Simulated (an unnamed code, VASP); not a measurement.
**Ta4GaSe8 in two plane-wave programs**

Wanted: the spread between two codes on one cell, functional and k mesh. The cell is taken from a series of runs on this material, whose earlier steps may have relaxed, scaled, displaced or heated it; both programs get it as it stands.

Method: plane waves, with VASP 6.6.1 beside it; PBE with D3(BJ) and BLYP with D3(BJ), in the unnamed code.

### 1. Set-up

It takes space group F-43m (No. 216, cubic). The conventional cell has a = 10.358 Å, b = 10.358 Å, c = 10.358 Å, α = 90.00°, β = 90.00°, γ = 90.00°. Nearest to Ta lie 6 Se at 2.51 to 2.76 Å. Nearest to Ga lie 4 Se at 2.43 Å. Nearest to Se lie 3 Ta at 2.51 Å. Nearest to Se lie 1 Ga at 2.43 Å and 3 Ta at 2.76 Å. Farther neighbours and most contacts between anions are not listed.

### 2. The unnamed code: relaxation of cell and atoms, PBE with D3(BJ)

The unnamed code runs on its default PAW (the set named soft_2) files.

The relaxed volume is the usual yardstick between codes: in a stiff, nearly cubic crystal its relative difference is about their pressure difference at one cell divided by the bulk modulus.

input.yaml reads:

```yaml
crystal:
  lattice:
    - [0.0, 5.179, 5.179]
    - [5.179, 0.0, 5.179]
    - [5.179, 5.179, 0.0]
  atoms:
    - { symbol: Ta, position: [0.60247, 0.60247, 0.60247] }
    - { symbol: Ta, position: [0.19259, 0.60247, 0.60247] }
    - { symbol: Ta, position: [0.60247, 0.60247, 0.19259] }
    - { symbol: Ta, position: [0.60247, 0.19259, 0.60247] }
    - { symbol: Ga, position: [0.0, 0.0, 0.0] }
    - { symbol: Se, position: [0.3643, 0.3643, 0.3643] }
    - { symbol: Se, position: [0.9071, 0.3643, 0.3643] }
    - { symbol: Se, position: [0.3643, 0.3643, 0.9071] }
    - { symbol: Se, position: [0.3643, 0.9071, 0.3643] }
    - { symbol: Se, position: [0.8646, 0.8646, 0.8646] }
    - { symbol: Se, position: [0.4062, 0.8646, 0.8646] }
    - { symbol: Se, position: [0.8646, 0.8646, 0.4062] }
    - { symbol: Se, position: [0.8646, 0.4062, 0.8646] }
kpoints:
  mp_grid: { grid: [6, 6, 6] }
hamiltonian:
  xc: pbe
  dispersion: d3bj
scf:
  occupations: { method: gaussian, width: 0.1 }
output:
  forces: true
  stress: true
  eigenvalues: true
  write_density: true
  write_potential: true
  elf: true
  volumetric_format: npy
relax:
  adjacent_minimum: "off"
  f_tol: 0.005
  max_steps: 60
  cell: { stress_tol: 0.03 }
```

Started as:

```bash
$ dft run input.yaml --threads 4 --pin off --max-ram 16384MiB --backend cpu --events-out ev --progress --plain --runs-dir out
```

Numbers of over 12 decimals in the logs are rounded to 6 here.

Output:

```text
Engine: dft, aarch64-unknown-linux-gnu
Pseudopotentials: kind: paw
Pseudopotential: Ta, paw, valence charge 13, recommended cutoff 420 eV (normal), Ta.paw
Pseudopotential: Ga, paw, valence charge 13, recommended cutoff 420 eV (normal), Ga.paw
Pseudopotential: Se, paw, valence charge 16, recommended cutoff 420 eV (normal), Se.paw
Functional definition: PBE
  parameter kappa = 0.804
  parameter beta = 0.066725
  exchange = pbe_x(kappa = kappa, mu = beta*pi^2/3)
  correlation = pbe_c(beta = beta)
Crystal: 13 atoms, lattice volume = 277.823 Å³
Basis set: ecut = 420 eV, 5521 PW (Γ), exchange–correlation on 100×100×100 points (8 copies of the dense FFT grid, shifted against one another)
Bands: 116, of which v1, the nominal top of the filled ones, is band 97 counted from 1 (96 counted from 0)
Symmetry: 24 space group operations
Space group: F-43m (ITA 216), of the structure as read, at distance tolerance 6.5e-5 Å
k-points: 16 of 216 (time reversal used)
Non-local potential: Ta, projectors of the file, l = 0: 3, l = 1: 2, l = 2: 2, l = 3: 1
Non-local potential: Ga, projectors of the file, l = 0: 2, l = 1: 2, l = 2: 3, l = 3: 1
Non-local potential: Se, projectors of the file, l = 0: 2, l = 1: 2, l = 2: 3, l = 3: 1
PAW form: soft (Blöchl's): semilocal exchange-correlation on the pseudo side does not see the compensation charge
PAW one-centre angular grid: Ta, 590 points (default); XC on 64 Gauss nodes
PAW one-centre angular grid: Ga, 590 points (default); XC on 64 Gauss nodes
PAW one-centre angular grid: Se, 590 points (default); XC on 64 Gauss nodes
Initial density: superposition of atomic densities (neutral atoms: chi_scale 0, normalization atom), corrected by the library's trained network
Initial wavefunctions: pseudopotential atomic-orbital guess
Functional: x = pbe(κ = 0.804, μ = 0.219515), c = pbe(β = 0.066725)
SCF iter   1: F=—  HF=-87280.039531 eV  |F-HF|=—  |Δ(HF+E_count)|=         —  Δρ=2.44e-3  dr2=9.11e-3  ethr=1.77e-3  ⟨swp⟩=5.6  Hψ=7450  notcnv=0  defer=11
preconditioner: auto → LDOS  [metal: Δε(μ)=0.017 eV  Ē_g=9.899 eV  σ=0.100 eV  W_gap=0.10  n_scr=64 (ndim 8)  ℏωp=20.1 eV  f_vac=0.037  D(μ)=7.13/eV (n_scr^D=58)  β→1.0]
SCF iter   2: F=—  HF=-87280.049170 eV  |F-HF|=—  |Δ(HF+E_count)|=   9.64e-3  Δρ=7.09e-4  dr2=3.25e-3  ethr=4.72e-6  ⟨swp⟩=2.0  Hψ=3695  notcnv=0  defer=20
SCF iter   3: F=—  HF=-87280.048443 eV  |F-HF|=—  |Δ(HF+E_count)|=   7.27e-4  Δρ=2.81e-4  dr2=5.26e-4  ethr=1.68e-6  ⟨swp⟩=2.0  Hψ=3194  notcnv=0  defer=20
SCF iter   4: F=—  HF=-87280.048341 eV  |F-HF|=—  |Δ(HF+E_count)|=   1.03e-4  Δρ=8.85e-5  dr2=3.55e-5  ethr=2.73e-7  ⟨swp⟩=2.0  Hψ=2361  notcnv=0  defer=20
SCF iter   5: F=—  HF=-87280.048142 eV  |F-HF|=—  |Δ(HF+E_count)|=   1.99e-4  Δρ=2.27e-5  dr2=1.56e-6  ethr=1.84e-8  ⟨swp⟩=2.0  Hψ=2409  notcnv=0  defer=20
SCF iter   6: F=—  HF=-87280.048142 eV  |F-HF|=—  |Δ(HF+E_count)|=   3.53e-8  Δρ=8.64e-6  dr2=1.78e-7  ethr=8.07e-10  ⟨swp⟩=2.0  Hψ=2362  notcnv=0  defer=20
SCF iter   7: F=-87280.048142 eV  HF=-87280.048142 eV  |F-HF|=1.15e-8  |Δ(HF+E_count)|=   8.33e-8  Δρ=2.28e-6  dr2=2.12e-8  ethr=5.18e-11  ⟨swp⟩=13.1  Hψ=12558  notcnv=0
SCF 1 converged in 7 iterations: F = -87280.048142 eV  dr2 = 2.12e-8
  greatest PAW one-centre occupation: 1.000 electrons in one spin orbital (limit 2), on the Se atom at site 6 (counted from 0), in its partial waves of l = 2
relax step   1: F+E_penalty+E_count = -87280.04814215 eV  Δ(F+E_penalty+E_count) = +0.000e0 eV  max|allowed force component| = 3.117e-1 eV/Å  Δτ_max = 0.0000 Å  P = +0.885 GPa  Ω = 277.823 Å³  (7 SCF iters, dr2 threshold 1.00e-7 eV, accepted)
Crystal: 13 atoms, lattice volume = 273.488 Å³
Basis set: ecut = 420 eV, 5329 PW (Γ), exchange–correlation on 100×100×100 points (8 copies of the dense FFT grid, shifted against one another)
Initial density: handed on by an earlier stage of this run
Initial wavefunctions: those handed on with the density
iter 1 solved again at ethr=6.48e-5 eV; its pass at ethr=3.10e-3 eV (dr2=1.25e-1 eV) is discarded
SCF iter   1: F=—  HF=-87280.046600 eV  |F-HF|=—  |Δ(HF+E_count)|=         —  Δρ=5.01e-3  dr2=1.38e-1  ethr=6.48e-5  ⟨swp⟩=1.1  Hψ=7369  notcnv=0
preconditioner: auto → LDOS  [metal: Δε(μ)=0.013 eV  Ē_g=9.857 eV  σ=0.100 eV  W_gap=0.07  n_scr=64 (ndim 8)  ℏωp=20.2 eV  f_vac=0.030  D(μ)=7.32/eV (n_scr^D=58)  β→1.0]
SCF iter   2: F=—  HF=-87280.031402 eV  |F-HF|=—  |Δ(HF+E_count)|=   1.52e-2  Δρ=3.42e-3  dr2=5.54e-2  ethr=6.48e-5  ⟨swp⟩=2.1  Hψ=3329  notcnv=0
SCF iter   3: F=—  HF=-87280.017293 eV  |F-HF|=—  |Δ(HF+E_count)|=   1.41e-2  Δρ=5.53e-4  dr2=2.10e-3  ethr=2.87e-5  ⟨swp⟩=2.0  Hψ=3324  notcnv=0
SCF iter   4: F=—  HF=-87280.017071 eV  |F-HF|=—  |Δ(HF+E_count)|=   2.22e-4  Δρ=1.92e-4  dr2=1.96e-4  ethr=1.09e-6  ⟨swp⟩=2.0  Hψ=2507  notcnv=0
[...]
basis re-selected at this cell: Δ(F+E_penalty+E_count) = +1.058e-4 eV, ΔP = -0.000 GPa vs the last step (what re-selecting the basis moved, of the pressure what is left beyond the Pulay correction that the steps carried, after the strain that the cell walked since its last selection, with what the two solves' SCF thresholds leave and, on support functions, any second-order correction that the steps lacked; it is no m [...]
SCF converged after 5 iterations
Free energy (F): -87280.077961 eV
Harris-Foulkes:  -87280.077961 eV  (|F-HF|=1.46e-11)
Internal energy: -87280.041795 eV  (E = F + TS)
E sigma→0 (E₀):  -87280.059878 eV
Entropy (-TS):   -0.036166 eV (-2.782 meV/atom)
Fermi energy:    12.198443 eV
--- Per-component energies (eV) ---
  E_band       = -3463.571471
  E_kinetic    = 2538.713766
  E_local      = -23567.623036  (includes V_loc(G=0)·N_el)
  E_nonlocal   = -4282.215716
  E_hartree    = 11313.920846
  E_xc         = -1781.685787
  E_vxc        = -1666.718494  (∫ρ·V_xc dr)
  E_paw        = -50867.185559  (= ΣΔE_a)
  E_vpaw       = 886.434412  (= ΣTr[D̂ρ^β])
  E_aug_tail   = -0.004182  (compensation charges beyond the density's cutoff)
  E_ewald      = -20628.208742
  E_disp       = -5.753384  (pairwise vdW)
  E_smearing   = -0.036166  (= −TS)
  E_closure    = 0.000000  (closes the sum)
  Σ components = -87280.077961   (vs F -87280.077961, Δ=0.00e0)
--- Forces (eV/Å), atoms counted from 1 ---
  atom   1  Ta    -0.00132999    -0.00132999    -0.00132999
  atom   2  Ta    -0.00132999     0.00132999     0.00132999
  atom   3  Ta     0.00132999     0.00132999    -0.00132999
  atom   4  Ta     0.00132999    -0.00132999     0.00132999
  atom   5  Ga    -0.00000000     0.00000000     0.00000000
  atom   6  Se    -0.00009127    -0.00009127    -0.00009127
  atom   7  Se    -0.00009127     0.00009127     0.00009127
  atom   8  Se     0.00009127     0.00009127    -0.00009127
  atom   9  Se     0.00009127    -0.00009127     0.00009127
  atom  10  Se     0.00014738     0.00014738     0.00014738
  atom  11  Se     0.00014738    -0.00014738    -0.00014738
  atom  12  Se    -0.00014738    -0.00014738     0.00014738
  atom  13  Se    -0.00014738     0.00014738    -0.00014738
  max |Σ_I F_I| component: 3.06e-17 eV/Å
--- Stress (GPa, compression-positive) ---
        0.004044      -0.000000      -0.000000
       -0.000000       0.004044       0.000000
       -0.000000       0.000000       0.004044
  P = ⅓ Tr σ = 0.0040 GPa (0.040 kbar)
--- Band table (eV; the first three rows and the last of 16) ---
  k-point 0: bands = [... 93 lower, 10.8154, 10.9643, 10.9643, 12.2906, 12.2906, 12.2906, 12.5037, 14.4459, ... 15 higher]
  k-point 1: bands = [... 93 lower, 10.7059, 11.1462, 11.1462, 12.3248, 12.3496, 12.3496, 12.6866, 14.4018, ... 15 higher]
  k-point 2: bands = [... 93 lower, 10.4626, 11.3311, 11.3311, 12.3041, 12.4221, 12.4221, 12.8505, 14.2609, ... 15 higher]
  k-point 15: bands = [... 93 lower, 10.8145, 11.4884, 11.6178, 12.0815, 12.4334, 12.5507, 13.8119, 14.1157, ... 15 higher]
--- Relaxed structure (5 steps of the walk, 4 accepted, 1 SCFs on fresh bases) ---
  F+E_penalty+E_count = -87280.07796122 eV   max|allowed force component| = 1.330e-3 eV/Å   (the final SCF, on the basis selected at the relaxed cell)
  cell:  # Å, volume = 277.3089 Å³
    - [0, 5.175805, 5.175805]
    - [5.175805, 0, 5.175805]
    - [5.175805, 5.175805, 0]
  atoms:
    - { symbol: Ta, position: [0.602594, 0.602594, 0.602594] }
    - { symbol: Ta, position: [0.192218, 0.602594, 0.602594] }
    - { symbol: Ta, position: [0.602594, 0.602594, 0.192218] }
    - { symbol: Ta, position: [0.602594, 0.192218, 0.602594] }
    - { symbol: Ga, position: [3.687707717545422e-19, 0, -1.7230774051413126e-19] }
    - { symbol: Se, position: [0.362734, 0.362734, 0.362734] }
    - { symbol: Se, position: [0.911799, 0.362734, 0.362734] }
    - { symbol: Se, position: [0.362734, 0.362734, 0.911799] }
    - { symbol: Se, position: [0.362734, 0.911799, 0.362734] }
    - { symbol: Se, position: [0.864450, 0.864450, 0.864450] }
    - { symbol: Se, position: [0.406651, 0.864450, 0.864450] }
    - { symbol: Se, position: [0.864450, 0.864450, 0.406651] }
    - { symbol: Se, position: [0.864450, 0.406651, 0.864450] }
```

Elapsed: 1.9 min, on 4 threads of Arm Neoverse V1, shared host; peak memory 1.2 GiB.

(Continued in part 2 of 3.)

[Lines on the potential files, build, host, timing and source positions are cut from VASP's logs without a mark.]

[Logs are printed without paths, hosts, clocks, repeated set-up lines and the standing remarks that a program may print on its own settings, such as how far it seeks lower states.]

[Hosts, paths, dates, database ids (printed as entryN), source tags and the programs' standing remarks are cut or masked in the printed files.]

[VASP runs that did not converge can be left out without a line of their own.]
